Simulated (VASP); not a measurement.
# A few sheets of TiTe2: what the settings do to the work function, part 5 of 5

Aim: find which settings matter for a slab model of a few sheets of TiTe2, and what they cost.

VASP 6.6.1, plane waves and PAW; the level of theory is named at each step.

So far, highest filled level below the vacuum (eV): step 2 (the base run, LDA) 5.23; step 12 (a lower cutoff, ENCUT 280, LDA) 5.23; step 13 (another smearing width, SIGMA 0.02, LDA) 5.24; step 14 (another smearing width, SIGMA 0.4, LDA) 5.21; step 15 (another level, functional PBE, disp none) 4.95.

## (18) Another level, functional optB88-vdW, disp nonlocal

This step: optB88-vdW, no spin polarisation; plane waves and PAW (Te, Ti) (VASP 6.6.1).

Input file INCAR:

```
SYSTEM = TiTe2
PREC = Normal
ENCUT = 350
EDIFF = 1E-06
NELM = 120
ISMEAR = 0
SIGMA = 0.05
LREAL = .FALSE.
ALGO = Normal
GGA = BO
AGGAC = 0
LUSE_VDW = .TRUE.
PARAM1 = 0.1833333333
PARAM2 = 0.22
LASPH = .TRUE.
NBANDS = 22
LORBIT = 11
LWAVE = .FALSE.
LCHARG = .FALSE.
KPAR = 4
IDIPOL = 3
LDIPOL = .TRUE.
DIPOL = 0.5 0.5 0.5
LVHAR = .TRUE.
LVACPOTAV = .TRUE.
```

Input file POSCAR:

```
TiTe2
1.0
    3.7770000000      0.0000000000      0.0000000000
   -1.8885000000      3.2709779500      0.0000000000
    0.0000000000      0.0000000000     24.9133488000
Te Ti
4 2
Direct
    0.6666666670      0.3333333330      0.6989565690
    0.3333333330      0.6666666670      0.5618674600
    0.6666666670      0.3333333330      0.4381325400
    0.3333333330      0.6666666670      0.3010434310
    0.0000000000      0.0000000000      0.6304120140
    0.0000000000      0.0000000000      0.3695879860
```

Input file KPOINTS:

```
Automatic mesh
0
Gamma
9 9 1
0 0 0
```

Potentials, in the order of the species: Te and Ti (PBE family, release 64).

On the command line:

```bash
$ mpirun -np 4 vasp_std
```

The program printed:

```text
[banner, memory and clock lines left out]
running    4 mpi-ranks, on    1 nodes
[...]
|                                                                             |
|               ----> ADVICE to this user running VASP <----                  |
|                                                                             |
|     You have switched on vdW-DFT.                                           |
|     This routine was written and supplied by Jiri Klimes. We recommend      |
|     that you carefully read and cite the following publications:            |
|       J. Klimes, D.R. Bowler, A. Michelides                                 |
|          J. Phys.: Cond Matt. 22 022201 (2010)                              |
|       J. Klimes, D.R. Bowler, A. Michelides                                 |
|          Phys. Rev. B. 83, 195131 (2011)                                    |
|     and references therein.                                                 |
|                                                                             |

 [... a notice as in an earlier step ...]

 LDA part: xc-table for (Slater+PW92), standard interpolation
 POSCAR, INCAR and KPOINTS ok, starting setup
[...]
entering main loop
       N       E                     dE             d eps       ncg     rms          rms(c)
DAV:   1     0.191567583458E+03    0.19157E+03   -0.83469E+03   528   0.808E+02
DAV:   2    -0.136811671469E+01   -0.19294E+03   -0.18550E+03   730   0.185E+02
DAV:   3    -0.240474818832E+02   -0.22679E+02   -0.21435E+02   700   0.682E+01
DAV:   4    -0.250511813665E+02   -0.10037E+01   -0.99124E+00   744   0.159E+01
[...]
DAV:  28    -0.205195751356E+02    0.62990E-05   -0.19027E-06   454   0.533E-03    0.520E-04
DAV:  29    -0.205195718382E+02    0.32974E-05   -0.11336E-06   376   0.515E-03    0.325E-04
DAV:  30    -0.205195715029E+02    0.33530E-06   -0.52153E-07   400   0.356E-03
 [... a notice as in an earlier step ...]

   1 F= -.20519572E+02 E0= -.20516648E+02  d E =-.584665E-02
```

The job ended after 71 s (4 MPI ranks of Intel Xeon 6975P-C (Granite Rapids), shared host; peak memory 1.8 GiB).

Parts of OUTCAR (step 18):

```text
  Total        0.2893352      0.2893352      1.2514956      0.0000000      0.0000000      0.0000000
  in kB        1.5061048      1.5061048      6.5145315      0.0000000      0.0000000      0.0000000
  external PRESSURE =       3.1755804 kB  Pullay stress =       0.0000000 kB

 POSITION                                       TOTAL-FORCE (eV/Angst)
 -----------------------------------------------------------------------------------
      1.88850      1.09033     17.41335        -0.000000      0.000000      0.218638
     -0.00000      2.18065     13.99800        -0.000000      0.000000     -0.000287
      1.88850      1.09033     10.91535         0.000000     -0.000000      0.000287
     -0.00000      2.18065      7.50000         0.000000     -0.000000     -0.218638
      0.00000      0.00000     15.70567         0.000000     -0.000000     -0.136519
      0.00000      0.00000      9.20767         0.000000      0.000000      0.136519
 -----------------------------------------------------------------------------------
    total drift:                                0.000000      0.000000     -0.000000

  FREE ENERGIE OF THE ION-ELECTRON SYSTEM (eV)
  ---------------------------------------------------
  free  energy   TOTEN  =       -20.5195715029 eV

  energy  without entropy=      -20.5137248559  energy(sigma->0) =      -20.51664818

[... 2 parts as in an earlier step ...]

[... 1 further part left out ...]
[key lines of the parts left out:]
E-fermi :   0.3733
```

Against the base run its depth below the vacuum changes by -0.04 eV.

## (19) Another level, functional r2SCAN, disp none

This step: r2SCAN, no spin polarisation; plane waves and PAW (Te, Ti) (VASP 6.6.1).

INCAR, as its differences from that of step 18:

```diff
@@ -9,7 +9,3 @@
 ALGO = Normal
-GGA = BO
-AGGAC = 0
-LUSE_VDW = .TRUE.
-PARAM1 = 0.1833333333
-PARAM2 = 0.22
+METAGGA = R2SCAN
 LASPH = .TRUE.
```

POSCAR is that of step 18.

KPOINTS is that of step 18.

On the command line:

```bash
$ mpirun -np 4 vasp_std
```

The program printed:

```text
[banner, memory and clock lines left out]
running    4 mpi-ranks, on    1 nodes
[...]
[... a notice as in an earlier step ...]

 LDA part: xc-table for (None), standard interpolation
 POSCAR, INCAR and KPOINTS ok, starting setup
[...]
entering main loop
       N       E                     dE             d eps       ncg     rms          rms(c)
DAV:   1     0.854834931989E+02    0.85483E+02   -0.85055E+03   528   0.823E+02
DAV:   2    -0.117132755816E+03   -0.20262E+03   -0.19587E+03   738   0.193E+02
DAV:   3    -0.139396181212E+03   -0.22263E+02   -0.21340E+02   698   0.700E+01
DAV:   4    -0.140373281838E+03   -0.97710E+00   -0.96356E+00   758   0.158E+01
[...]
DAV:  23    -0.132172925339E+03   -0.68524E-05   -0.10352E-06   352   0.776E-03    0.118E-03
DAV:  24    -0.132172926469E+03   -0.11303E-05   -0.24646E-07   276   0.423E-03    0.534E-04
DAV:  25    -0.132172927107E+03   -0.63846E-06   -0.16873E-07   270   0.328E-03
 [... a notice as in an earlier step ...]

   1 F= -.13217293E+03 E0= -.13217094E+03  d E =-.397930E-02
```

It took 29 s on 4 MPI ranks; peak memory 0.88 GiB; 1.8 min of CPU time.

Parts of OUTCAR (step 19):

```text
  Total        0.2957587      0.2957587      0.2159038      0.0000000     -0.0000000      0.0000000
  in kB        1.5395416      1.5395416      1.1238649      0.0000000     -0.0000000      0.0000000
  external PRESSURE =       1.4009827 kB  Pullay stress =       0.0000000 kB

 POSITION                                       TOTAL-FORCE (eV/Angst)
 -----------------------------------------------------------------------------------
      1.88850      1.09033     17.41335        -0.000000     -0.000000      0.006427
     -0.00000      2.18065     13.99800         0.000000      0.000000      0.279909
      1.88850      1.09033     10.91535         0.000000     -0.000000     -0.279909
     -0.00000      2.18065      7.50000        -0.000000      0.000000     -0.006427
      0.00000      0.00000     15.70567        -0.000000     -0.000000     -0.108153
      0.00000      0.00000      9.20767        -0.000000      0.000000      0.108153
 -----------------------------------------------------------------------------------
    total drift:                                0.000000     -0.000000      0.000000

  FREE ENERGIE OF THE ION-ELECTRON SYSTEM (eV)
  ---------------------------------------------------
  free  energy   TOTEN  =      -132.1729271074 eV

  energy  without entropy=     -132.1689478045  energy(sigma->0) =     -132.17093746

[... 2 parts as in an earlier step ...]

[... 1 further part left out ...]
[key lines of the parts left out:]
E-fermi :   0.4848
```

Against the base run its depth below the vacuum changes by -0.19 eV.

## (20) Side by side

Times are for 4 MPI ranks of Intel Xeon 6975P-C (Granite Rapids), shared host. Results by setting:

```tsv
no.	functional	highest filled level below the vacuum (eV)	time	memory (GiB)
1	PBE	4.950	9.8 s	0.85
2	PBEsol	5.024	9.8 s	0.84
3	RPBE	4.845	9.8 s	0.84
4	optB88-vdW	5.189	71 s	1.8
5	r2SCAN	5.041	29 s	0.88
```

## (21) With spin orbit coupling

This step: LDA, spin-orbit coupling, no spin polarisation; plane waves and PAW (Te, Ti) (VASP 6.6.1).

For heavy elements spin-orbit coupling shifts the highest filled levels.

INCAR, as its differences from that of step 19:

```diff
@@ -9,5 +9,10 @@
 ALGO = Normal
-METAGGA = R2SCAN
+GGA = CA
+LNONCOLLINEAR = .TRUE.
+MAGMOM = 0 0 0 0 0 0 0 0 0 0 0 0 0 0 0 0 0 0
+NBANDS = 44
+GGA_COMPAT = .FALSE.
 LASPH = .TRUE.
-NBANDS = 22
+LSORBIT = .TRUE.
+LMAXMIX = 4
 LORBIT = 11
```

POSCAR is that of step 19.

KPOINTS is that of step 19.

On the command line:

```bash
$ mpirun -np 4 vasp_ncl
```

The program printed:

```text
[... set-up lines as in an earlier step ...]
 entering main loop
       N       E                     dE             d eps       ncg     rms          rms(c)
DAV:   1     0.190696708131E+03    0.19070E+03   -0.82087E+03  1072   0.808E+02
DAV:   2    -0.107086484829E+02   -0.20141E+03   -0.19320E+03  1312   0.200E+02
DAV:   3    -0.399322331132E+02   -0.29224E+02   -0.27946E+02  1396   0.780E+01
DAV:   4    -0.413830134205E+02   -0.14508E+01   -0.14387E+01  1412   0.192E+01
[...]
DAV:  25    -0.366452275680E+02   -0.75185E-05   -0.38535E-07   704   0.137E-03    0.119E-03
DAV:  26    -0.366452300892E+02   -0.25212E-05   -0.87198E-08   560   0.891E-04    0.453E-04
DAV:  27    -0.366452308383E+02   -0.74916E-06   -0.34290E-08   528   0.483E-04
 [... a notice as in an earlier step ...]

   1 F= -.36645231E+02 E0= -.36642620E+02  d E =-.522121E-02  mag=     0.0000    -0.0000    -0.0000
```

Run time: 32 s. Hardware: 4 MPI ranks; peak memory 1.7 GiB.

Parts of OUTCAR (step 21):

```text
  Total       -4.4819625     -4.4819625     -2.5558814      0.0000000      0.0000000      0.0000000
  in kB      -23.3303950    -23.3303950    -13.3043781      0.0000000      0.0000000      0.0000000
  external PRESSURE =     -19.9883893 kB  Pullay stress =       0.0000000 kB

 POSITION                                       TOTAL-FORCE (eV/Angst)
 -----------------------------------------------------------------------------------
      1.88850      1.09033     17.41335         0.000000      0.000000     -0.262160
     -0.00000      2.18065     13.99800         0.000000      0.000000      0.262134
      1.88850      1.09033     10.91535        -0.000000      0.000000     -0.262134
     -0.00000      2.18065      7.50000        -0.000000      0.000000      0.262160
      0.00000      0.00000     15.70567        -0.000000     -0.000000     -0.115442
      0.00000      0.00000      9.20767        -0.000000      0.000000      0.115442
 -----------------------------------------------------------------------------------
    total drift:                                0.000000     -0.000000      0.000000

  FREE ENERGIE OF THE ION-ELECTRON SYSTEM (eV)
  ---------------------------------------------------
  free  energy   TOTEN  =       -36.6452308383 eV

  energy  without entropy=      -36.6400096258  energy(sigma->0) =      -36.64262023

 magnetization (x)
# of ion       s       p       d       tot
------------------------------------------
    1        0.000  -0.000  -0.000  -0.000
    2       -0.000   0.000   0.000  -0.000
    3       -0.000   0.000   0.000   0.000
    4        0.000  -0.000  -0.000  -0.000
    5        0.000  -0.000   0.000   0.000
    6        0.000  -0.000   0.000   0.000
--------------------------------------------------
tot         -0.000  -0.000   0.000  -0.000

 magnetization (y)
# of ion       s       p       d       tot
------------------------------------------
    1        0.000   0.000  -0.000  -0.000
    2       -0.000   0.000  -0.000  -0.000
    3        0.000   0.000  -0.000  -0.000
    4        0.000   0.000   0.000   0.000
    5       -0.000   0.000   0.000  -0.000
    6        0.000   0.000   0.000   0.000
--------------------------------------------------
tot         -0.000   0.000  -0.000  -0.000

 magnetization (z)
# of ion       s       p       d       tot
------------------------------------------
    1        0.000   0.000   0.000   0.000
    2        0.000   0.000   0.000   0.000
    3        0.000   0.000   0.000   0.000
    4        0.000   0.000   0.000   0.000
    5        0.000   0.000   0.000   0.000
    6        0.000   0.000   0.000   0.000
--------------------------------------------------
tot          0.000   0.000   0.000   0.000

[... 1 part as in an earlier step ...]

[... 2 further parts left out ...]
[key lines of the parts left out:]
E-fermi :   0.2957
```

Numbers from this step:

* electronic cycles: 27
* free energy (TOTEN): -36.65 eV
* energy at zero smearing: -36.64 eV
* Fermi energy: 0.2957 eV
* vacuum levels: 5.466, 5.466 eV
* work functions of the upper and lower face: 5.170, 5.170 eV
* highest filled level below the vacuum: 5.170 eV

The spin moment in the PAW sphere vanishes on all atoms.

Against the base run its depth below the vacuum changes by -0.06 eV.

## (22) Cost and result by level

Times are for 4 MPI ranks of Intel Xeon 6975P-C (Granite Rapids), shared host. The series side by side:

```tsv
no.	run	electronic cycles	bands	free energy (TOTEN) (eV)	pressure (GPa)	eigenvalues first band	time	memory (GiB)
1	base run	26	22	-36.21	-2.047	1	7.4 s	0.74
2	series over the cutoff	26	22	-36.21	-2.066	1	4.2 s	0.55
3	series over the cutoff	26	22	-36.21	-2.047	1	5.2 s	0.65
4	series over the smearing	26	22	-36.21	-2.054	1	7.4 s	0.74
5	series over the smearing	25	22	-36.32	-2.001	1	7.4 s	0.73
6	with spin orbit coupling	27	44	-36.65	-1.999	13	32 s	1.7
```

## (23) All runs together

This step: slab, study of settings, base LDA; plane waves and PAW (VASP 6.6.1).

This step runs nothing: it gathers the runs above.

Numbers from this step:

| Quantity | Value |
| --- | --- |
| highest filled level below the vacuum | 5.231 eV |

Energies of other functionals are not comparable and are left out. All runs:

```tsv
change from the base run	level below the vacuum (eV)	shift (eV)	energy change (meV/atom)	core seconds
base	5.231	0	0	29.6
mesh 3 x 3	5.232	0	63.1	12.8
mesh 6 x 6	5.295	0.063	3.7	23.2
mesh 12 x 12	5.212	-0.019	-1	41.6
vacuum 5 A	-	-	-1.8	14.4
vacuum 8 A	-	-	0	19.2
vacuum 24 A	5.232	0	0.1	40.8
cutoff 210 eV	5.229	-0.003	-0.5	16.8
cutoff 280 eV	5.231	0	-0.1	20.8
smearing 0.02 eV	5.236	0.005	0.1	29.6
smearing 0.4 eV	5.212	-0.02	0.8	29.6
PBE	4.95	-0.281	-	39.2
PBEsol	5.024	-0.207	-	39.2
RPBE	4.845	-0.386	-	39.2
optB88-vdW	5.189	-0.043	-	284
r2SCAN	5.041	-0.19	-	116
spin-orbit coupling	5.17	-0.061	-	128
```

## (24) Summary of results

```yaml
highest_filled_level_below_the_vacuum: 5.23 eV
```

The base run puts the highest filled level 5.23 eV below the vacuum at the upper face. Among the meshes tried the largest shift is 0.06 eV (mesh 6 x 6, at 0.78 times the cost). The vacuum widths shift it by about 0.01 eV or less. The lower cutoffs shift it by about 0.01 eV or less. Among the smearing widths the largest shift is -0.02 eV (smearing 0.4 eV, at 1 times the cost). With vacuum 5 A and vacuum 8 A no flat vacuum forms, so no level is given there, and the line on vacuum widths holds for the others alone. The functionals span 0.39 eV, from RPBE to LDA. The program warns that it found no field-free region at its default tolerance, also in runs whose level could not be checked against a flat part of the potential; that adds doubt to those levels. The thickness of the slab was not varied, and the small cell can't reconstruct. Costs come from a shared host, and the base run also writes a finer density of states, so small ratios mean little. All runs hold the atoms as cut and share one family of PAW data sets, so relaxation and each functional's own lattice are left out.

[Lines on the potential files, build, host, timing and source positions are cut from VASP's logs without a mark.]

[Logs are printed without paths, hosts, clocks, repeated set-up lines and the standing remarks that a program may print on its own settings, such as how far it seeks lower states.]

[Hosts, paths, dates, database ids (printed as entryN), source tags and the programs' standing remarks are cut or masked in the printed files.]

[Runs that stopped without an error message from VASP are left out.]

[In band tables of VASP the shares of atoms and orbitals are scaled to a sum of 1 inside the atoms' spheres.]
